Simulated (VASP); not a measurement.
# PbSe (Clausthalite) (Fm-3m) in VASP: single point with PBE

Aim: the single point of PbSe (Clausthalite) with PBE.

Everything below comes from runs of VASP 6.6.1. Logs are shortened: lines on timing, memory, paths and dates and some standing lists are left out, and cuts for length are marked.

### 1 The crystal as given

Symmetry: Fm-3m, No. 225, cubic system. Conventional cell: a = 6.162 Å, b = 6.162 Å, c = 6.162 Å, α = 90.00°, β = 90.00°, γ = 90.00°. Around Pb (site symmetry m-3m) lie 6 Se at 3.08 Å. Se (site symmetry m-3m) has 6 Pb at 3.08 Å as nearest neighbours.

### 2 Single point, PBE

Input file INCAR:

```
PREC = Accurate ; ENCUT = 520
EDIFF = 1E-7 ; ISMEAR = 0
SIGMA = 0.02 ; LREAL = False
LASPH = True ; NELM = 60
ALGO = Normal ; ISIF = 2
LWAVE = False ; LCHARG = False
GGA = PE ; NBANDS = 17
```

Input file KPOINTS:

```
regular mesh
0
Gamma
  7 7 7
```

Input file POSCAR:

```
PbSe
1.0
    0.0000000000      3.0809197960      3.0809197960
    3.0809197960      0.0000000000      3.0809197960
    3.0809197960      3.0809197960      0.0000000000
Pb Se
1 1
Direct
    0.0000000000      0.0000000000      0.0000000000
    0.5000000000      0.5000000000      0.5000000000
```

Potentials or basis: VASP PAW PBE potentials, release 64 (Pb_d, Se).

Launch:

```console
$ cat potpaw_PBE.64/Pb_d/POTCAR potpaw_PBE.64/Se/POTCAR > POTCAR
$ mpirun -np 1 vasp_std > vasp.out
```

OUTCAR:

```text
PREC = Accurate
   ENCUT = 520
   EDIFF = 1E-7
   ISMEAR = 0
   LREAL = False
   LASPH = True
   NELM = 60
   ISIF = 2
   GGA = PE

 ion  position               nearest neighbor table
   1  0.000  0.000  0.000-   2 3.08   2 3.08   2 3.08   2 3.08   2 3.08   2 3.08
   2  0.500  0.500  0.500-   1 3.08   1 3.08   1 3.08   1 3.08   1 3.08   1 3.08

  LATTYP: Found a face centered cubic cell.
 ALAT       =     6.1618395920

  Lattice vectors:

 A1 = (   0.0000000000,   3.0809197960,   3.0809197960)
 A2 = (   3.0809197960,   0.0000000000,   3.0809197960)
 A3 = (   3.0809197960,   3.0809197960,   0.0000000000)

Analysis of symmetry for initial positions (statically):
=====================================================================
 Subroutine PRICEL returns:
 Original cell was already a primitive cell.

 Routine SETGRP: Setting up the symmetry group for a
 face centered cubic supercell.

 Subroutine GETGRP returns: Found 48 space group operations
 (whereof 48 operations were pure point group operations)
 out of a pool of 48 trial point group operations.

The static configuration has the point symmetry O_h .

Analysis of symmetry for dynamics (positions and initial velocities):
=====================================================================
 Subroutine PRICEL returns:
 Original cell was already a primitive cell.

 Routine SETGRP: Setting up the symmetry group for a
 face centered cubic supercell.

 Subroutine GETGRP returns: Found 48 space group operations
 (whereof 48 operations were pure point group operations)
 out of a pool of 48 trial point group operations.

The dynamic configuration has the point symmetry O_h .

 Subroutine INISYM returns: Found 48 space group operations
 (whereof 48 operations are pure point group operations),
 and found     1 'primitive' translations

----------------------------------------------------------------------------------------

                                     Primitive cell

  volume of cell :      58.4886

  direct lattice vectors                    reciprocal lattice vectors
     0.000000000  3.080919796  3.080919796    -0.162289197  0.162289197  0.162289197
     3.080919796  0.000000000  3.080919796     0.162289197 -0.162289197  0.162289197
     3.080919796  3.080919796  0.000000000     0.162289197  0.162289197 -0.162289197

  length of vectors
     4.357078560  4.357078560  4.357078560     0.281093135  0.281093135  0.281093135

  position of ions in fractional coordinates (direct lattice)
     0.000000000  0.000000000  0.000000000
     0.500000000  0.500000000  0.500000000

  ion indices of the primitive-cell ions
   primitive index   ion index
                 1           1
[... 70 lines left out ...]
   EDIFFG = 0.1E-05   stopping-criterion for IOM
   NSW    =      0    number of steps for IOM
   IBRION =     -1    ionic relax: 0-MD 1-quasi-New 2-CG
   NFREE  =      0    steps in history (QN), initial steepest desc. (CG)
   ISIF   =      2    stress and relaxation
   ISYM   =      2    0-nonsym 1-usesym 2-fastsym
   POTIM  = 0.5000    time-step for ionic-motion
   TEBEG  =    0.0;   TEEND  =   0.0 temperature during run
   PSTRESS=    0.0 pullay stress
   NELECT =      20.0000    total number of electrons
   NUPDOWN=      -1.0000    fix difference up-down
   EMIN   =  10.00;   EMAX   =-10.00  energy-range for DOS
   EFERMI =   0.00;   METHOD = LEGACY
   ISMEAR =     0;   SIGMA  =   0.02  broadening in eV -4-tet -1-fermi 0-gaus
   EFERMI_NEDOS =   21; number of points for ismear=-14 and -15
   IALGO  =     38    algorithm
   IMIX   =      4    mixing-type and parameters
     AMIX     =   0.40;   BMIX     =  1.00
     AMIX_MAG =   1.60;   BMIX_MAG =  1.00
  volume/ion in A,a.u.               =      29.24       197.35
  Fermi-wavevector in a.u.,A,eV,Ry     =   1.144795  2.163349 17.831195  1.310556
  Thomas-Fermi vector in A             =   2.281486
   LORBIT       =      0    0 simple, 1 ext, 2 COOP (PROOUT), +10 PAW based schemes
   GGA     = PE    functional components
   LHFCALC =     F    Hartree Fock is set to
   AEXX    =    0.0000 exact exchange contribution
   IVDW    =     0    specifies the selected vdW correction
   LEPSILON=     F    determine dielectric tensor
   LRPA    =     F    only Hartree local field effects (RPA)
 non-spin polarized calculation
 Gauss-broadening in eV      SIGMA  =   0.02
  energy-cutoff  :      520.00
  volume of cell :       58.49
 maximum number of plane-waves:      1600
   NGX = 17   NGY = 17   NGZ = 17

 number of electron      19.9999994 magnetization

 Free energy of the ion-electron system (eV)
  ---------------------------------------------------
  ext. energy  EPLUGINS =         0.00000000
  ---------------------------------------------------
  free energy    TOTEN  =        -8.19339829 eV

  energy without entropy =       -8.19339829  energy(sigma->0) =       -8.19339829

 E-fermi :   4.6769     XC(G=0):  -9.4399

 val. band max:        4.5812035092   @ k =   0.4286   0.0000   0.0000
 cond. band min:       5.4649265407   @ k =   0.4286   0.0000   0.0000
 fundamental gap:      0.8837230314
 Fermi energy:         4.6769377254

 k-point     1 :       0.0000    0.0000    0.0000
  band No.  band energies     occupation
      1     -11.9807      2.00000
      2     -11.9807      2.00000
      3     -11.9807      2.00000
      4     -11.9759      2.00000
      5     -11.9759      2.00000
      6      -8.6040      2.00000
[... 377 lines left out ...]
      4     -11.9626      2.00000
      5     -11.9418      2.00000
      6      -7.2445      2.00000
[... 9 lines left out ...]
     16      16.3889      0.00000
     17      16.7965      0.00000

------------------------ aborting loop because EDIFF is reached ----------------------------------------

  FORCE on cell =-STRESS in cart. coord.  units (eV):
  Direction    XX          YY          ZZ          XY          YZ          ZX
  --------------------------------------------------------------------------------------
  -------------------------------------------------------------------------------------
  Total        0.4692556      0.4692556      0.4692556     -0.0000000      0.0000000      0.0000000
  in kB       12.8543134     12.8543134     12.8543134     -0.0000000      0.0000000      0.0000000
  external PRESSURE =      12.8543134 kB  Pullay stress =       0.0000000 kB

 VOLUME and BASIS-vectors are now :
 -----------------------------------------------------------------------------
  energy-cutoff  :      520.00
  volume of cell :       58.49
      direct lattice vectors                 reciprocal lattice vectors
     0.000000000  3.080919796  3.080919796    -0.162289197  0.162289197  0.162289197
     3.080919796  0.000000000  3.080919796     0.162289197 -0.162289197  0.162289197
     3.080919796  3.080919796  0.000000000     0.162289197  0.162289197 -0.162289197

 POSITION                                       TOTAL-FORCE (eV/Angst)
 -----------------------------------------------------------------------------------
      0.00000      0.00000      0.00000        -0.000000     -0.000000     -0.000000
      3.08092      3.08092      3.08092         0.000000      0.000000      0.000000
 -----------------------------------------------------------------------------------
    total drift:                                0.000000     -0.000000     -0.000000

  FREE ENERGIE OF THE ION-ELECTRON SYSTEM (eV)
  ---------------------------------------------------
  free  energy   TOTEN  =        -8.1933982911 eV

  energy  without entropy=       -8.1933982911  energy(sigma->0) =       -8.19339829
```

stdout:

```text
POSCAR found type information on POSCAR PbSe
 POSCAR found :  2 types and       2 ions
 scaLAPACK will be used
 LDA part: xc-table for (Slater+PW92), standard interpolation
 POSCAR, INCAR and KPOINTS ok, starting setup
 FFT: planning ... GRIDC
 FFT: planning ... GRID_SOFT
 FFT: planning ... GRID
 WAVECAR not read
 entering main loop
```

It took 8.1 s on 1 thread of Intel Xeon 6975P-C (Granite Rapids), shared host; peak memory 0.18 GiB.

What came out:

```yaml
Free_energy: -8.1934 eV
Pressure: 1.3 GPa
```

Levels at points of the mesh, in eV from the Fermi level:
```csv
k point,band 6,band 7,band 8,band 9,band 10,band 11,band 12,band 13,band 14,band 15
"(0.00, 0.00, 0.00)",-13.28,-6.19,-1.64,-1.64,-1.64,4.82,4.82,4.82,6.71,6.71
```

Caveat: this odd mesh misses L, where the gap lies, so gap, dielectric constants and Born charges aren't listed. Spin-orbit coupling is left out, which matters for the levels of Pb.
